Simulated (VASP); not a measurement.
# HfTiB4 (P6/mmm) in VASP: single point with PBEsol

Aim: the single point of HfTiB4 with PBEsol.

Everything below comes from runs of VASP 6.6.1. Logs are shortened: lines on timing, memory, paths and dates and some standing lists are left out, and cuts for length are marked.

### Step 1. The cell of the first run

Symmetry: P6/mmm, No. 191, hexagonal system. The conventional cell has a = 3.084 Å, b = 3.084 Å, c = 6.706 Å, α = 90.00°, β = 90.00°, γ = 120.00°. Within 3.3 Å of Hf (site symmetry 6/mmm) lie 12 B at 2.50 Å and 6 Hf at 3.08 Å. Within 3.2 Å of Ti (site symmetry 6/mmm) lie 12 B at 2.39 Å and 6 Ti at 3.08 Å. B (site symmetry 3m) has 3 B at 1.78 Å and 3 Ti at 2.39 Å within 2.4 Å.

### Step 2. Single point, PBEsol

Input file INCAR:

```
PREC = Accurate
ENCUT = 520
EDIFF = 1E-7
ISMEAR = -1
SIGMA = 0.15
LREAL = F
LASPH = T
NELM = 80
ALGO = Normal
ISIF = 2
LWAVE = F
LCHARG = F
GGA = PS
NBANDS = 26
```

Input file KPOINTS:

```
regular mesh
0
Gamma
  9 9 4
```

Input file POSCAR:

```
HfTiB4
1.0
    3.0836144900      0.0000000000      0.0000000000
   -1.5418072500      2.6704884900      0.0000000000
    0.0000000000      0.0000000000      6.7056235000
Hf Ti B
1 1 4
Direct
    0.0000000000      0.0000000000      0.0000000000
    0.0000000000      0.0000000000      0.5000000000
    0.3333333300      0.6666666700      0.7377485800
    0.3333333300      0.6666666700      0.2622514200
    0.6666666700      0.3333333300      0.7377485800
    0.6666666700      0.3333333300      0.2622514200
```

Potentials or basis: VASP PAW PBE potentials, release 64 (Hf_pv, Ti_sv, B).

On the command line:

```console
> cat potpaw_PBE.64/Hf_pv/POTCAR potpaw_PBE.64/Ti_sv/POTCAR potpaw_PBE.64/B/POTCAR > POTCAR
> mpirun -np 1 vasp_std > vasp.out
```

OUTCAR:

```text
PREC = Accurate
   ENCUT = 520
   EDIFF = 1E-7
   ISMEAR = -1
   LREAL = F
   LASPH = T
   NELM = 80
   ISIF = 2
   GGA = PS

 ion  position               nearest neighbor table
   1  0.000  0.000  0.000-   3 2.50   4 2.50   5 2.50   6 2.50   5 2.50   6 2.50   3 2.50   4 2.50
                             5 2.50   6 2.50   3 2.50   4 2.50   2 3.35   2 3.35
   2  0.000  0.000  0.500-   3 2.39   4 2.39   5 2.39   6 2.39   5 2.39   6 2.39   3 2.39   4 2.39
                             5 2.39   6 2.39   3 2.39   4 2.39   1 3.35   1 3.35
   3  0.333  0.667  0.738-   5 1.78   5 1.78   5 1.78   2 2.39   2 2.39   2 2.39   1 2.50   1 2.50
                             1 2.50
   4  0.333  0.667  0.262-   6 1.78   6 1.78   6 1.78   2 2.39   2 2.39   2 2.39   1 2.50   1 2.50
                             1 2.50
   5  0.667  0.333  0.738-   3 1.78   3 1.78   3 1.78   2 2.39   2 2.39   2 2.39   1 2.50   1 2.50
                             1 2.50
   6  0.667  0.333  0.262-   4 1.78   4 1.78   4 1.78   2 2.39   2 2.39   2 2.39   1 2.50   1 2.50
                             1 2.50

  LATTYP: Found a hexagonal cell.
 ALAT       =     3.0836144900
 C/A-ratio  =     2.1745985180

  Lattice vectors:

 A1 = (   3.0836144900,   0.0000000000,   0.0000000000)
 A2 = (  -1.5418072500,   2.6704884900,   0.0000000000)
 A3 = (   0.0000000000,   0.0000000000,   6.7056235000)

Analysis of symmetry for initial positions (statically):
=====================================================================
 Subroutine PRICEL returns:
 Original cell was already a primitive cell.

 Routine SETGRP: Setting up the symmetry group for a
 hexagonal supercell.

 Subroutine GETGRP returns: Found 24 space group operations
 (whereof 24 operations were pure point group operations)
 out of a pool of 24 trial point group operations.

The static configuration has the point symmetry D_6h.

Analysis of symmetry for dynamics (positions and initial velocities):
=====================================================================
 Subroutine PRICEL returns:
 Original cell was already a primitive cell.

 Routine SETGRP: Setting up the symmetry group for a
 hexagonal supercell.

 Subroutine GETGRP returns: Found 24 space group operations
 (whereof 24 operations were pure point group operations)
 out of a pool of 24 trial point group operations.

The dynamic configuration has the point symmetry D_6h.

 Subroutine INISYM returns: Found 24 space group operations
 (whereof 24 operations are pure point group operations),
[... 106 lines left out ...]
   EDIFFG = 0.1E-05   stopping-criterion for IOM
   NSW    =      0    number of steps for IOM
   IBRION =     -1    ionic relax: 0-MD 1-quasi-New 2-CG
   NFREE  =      0    steps in history (QN), initial steepest desc. (CG)
   ISIF   =      2    stress and relaxation
   ISYM   =      2    0-nonsym 1-usesym 2-fastsym
   POTIM  = 0.5000    time-step for ionic-motion
   TEBEG  =    0.0;   TEEND  =   0.0 temperature during run
   PSTRESS=    0.0 pullay stress
   NELECT =      34.0000    total number of electrons
   NUPDOWN=      -1.0000    fix difference up-down
   EMIN   =  10.00;   EMAX   =-10.00  energy-range for DOS
   EFERMI =   0.00;   METHOD = LEGACY
   ISMEAR =    -1;   SIGMA  =   0.15  broadening in eV -4-tet -1-fermi 0-gaus
   EFERMI_NEDOS =   21; number of points for ismear=-14 and -15
   IALGO  =     38    algorithm
   IMIX   =      4    mixing-type and parameters
     AMIX     =   0.40;   BMIX     =  1.00
     AMIX_MAG =   1.60;   BMIX_MAG =  1.00
  volume/ion in A,a.u.               =       9.20        62.11
  Fermi-wavevector in a.u.,A,eV,Ry     =   1.392744  2.631904 26.391691  1.939735
  Thomas-Fermi vector in A             =   2.516457
   LORBIT       =      0    0 simple, 1 ext, 2 COOP (PROOUT), +10 PAW based schemes
   GGA     = PS    functional components
   LHFCALC =     F    Hartree Fock is set to
   AEXX    =    0.0000 exact exchange contribution
   IVDW    =     0    specifies the selected vdW correction
   LEPSILON=     F    determine dielectric tensor
   LRPA    =     F    only Hartree local field effects (RPA)
 non-spin polarized calculation
  energy-cutoff  :      520.00
  volume of cell :       55.22
 maximum number of plane-waves:      1500
 NGX is ok and might be reduce to    24
   NGX = 11   NGY = 11   NGZ = 25

 number of electron      34.0000000 magnetization

 Free energy of the ion-electron system (eV)
  ---------------------------------------------------
  ext. energy  EPLUGINS =         0.00000000
  ---------------------------------------------------
  free energy    TOTEN  =       -53.59280250 eV

  energy without entropy =      -53.53027199  energy(sigma->0) =      -53.56153724

 E-fermi :   8.6348     XC(G=0): -12.7829

 val. band max:        8.6264327814   @ k =   0.1111   0.1111   0.5000
 cond. band min:       8.6672238606   @ k =   0.1111   0.1111   0.5000
 fundamental gap:      0.0407910792
 Fermi energy:         8.6347935483

 k-point     1 :       0.0000    0.0000    0.0000
  band No.  band energies     occupation
      1     -48.1613      2.00000
      2     -24.7097      2.00000
      3     -24.3373      2.00000
      4     -24.3373      2.00000
      5     -21.9186      2.00000
      6     -21.1777      2.00000
[... 685 lines left out ...]
     25      14.7325      0.00000
     26      15.0478      0.00000

 [... further k-points ...]

------------------------ aborting loop because EDIFF is reached ----------------------------------------

  FORCE on cell =-STRESS in cart. coord.  units (eV):
  Direction    XX          YY          ZZ          XY          YZ          ZX
  --------------------------------------------------------------------------------------
  -------------------------------------------------------------------------------------
  Total       -0.9442760     -0.9442760     -1.8686547      0.0000000     -0.0000000      0.0000000
  in kB      -27.3980460    -27.3980461    -54.2187720      0.0000001     -0.0000000      0.0000000
  external PRESSURE =     -36.3382880 kB  Pullay stress =       0.0000000 kB

 VOLUME and BASIS-vectors are now :
 -----------------------------------------------------------------------------
  energy-cutoff  :      520.00
  volume of cell :       55.22
      direct lattice vectors                 reciprocal lattice vectors
     3.083614490  0.000000000  0.000000000     0.324294753  0.187231663  0.000000000
    -1.541807250  2.670488490  0.000000000     0.000000000  0.374463325  0.000000000
     0.000000000  0.000000000  6.705623500     0.000000000  0.000000000  0.149128564

 POSITION                                       TOTAL-FORCE (eV/Angst)
 -----------------------------------------------------------------------------------
      0.00000      0.00000      0.00000         0.000000      0.000000      0.000000
      0.00000      0.00000      3.35281         0.000000      0.000000      0.000000
     -0.00000      1.78033      4.94706        -0.000000      0.000000     -0.018054
     -0.00000      1.78033      1.75856        -0.000000      0.000000      0.018054
      1.54181      0.89016      4.94706         0.000000      0.000000     -0.018054
      1.54181      0.89016      1.75856        -0.000000      0.000000      0.018054
 -----------------------------------------------------------------------------------
    total drift:                               -0.000000     -0.000000      0.000000

  FREE ENERGIE OF THE ION-ELECTRON SYSTEM (eV)
  ---------------------------------------------------
  free  energy   TOTEN  =       -53.5928024983 eV

  energy  without entropy=      -53.5302719868  energy(sigma->0) =      -53.56153724
```

It took 57 s on 1 thread of AMD EPYC 7R13 (Zen 3), shared host; peak memory 0.18 GiB.

What came out:

| Property | Result |
| --- | --- |
| Free energy | -53.5928 eV |
| Pressure | -3.6 GPa |
| Largest force | 0.018 eV/Å |
| Band gap on the k mesh | zero (band 17 reaches 8.93 eV, above the bottom of band 18 at 8.57 eV) |

Forces in eV/Å, atoms in the order of the input:
```
Hf   0.000  0.000  0.000
Ti   0.000  0.000  0.000
B    0.000  0.000 -0.018
B    0.000  0.000  0.018
B    0.000  0.000 -0.018
B    0.000  0.000  0.018
```

Caveat: the PAW data sets were made with another functional, which shifts forces and pressure a little; spin-orbit coupling is left out, which moves the levels of the heavy elements.
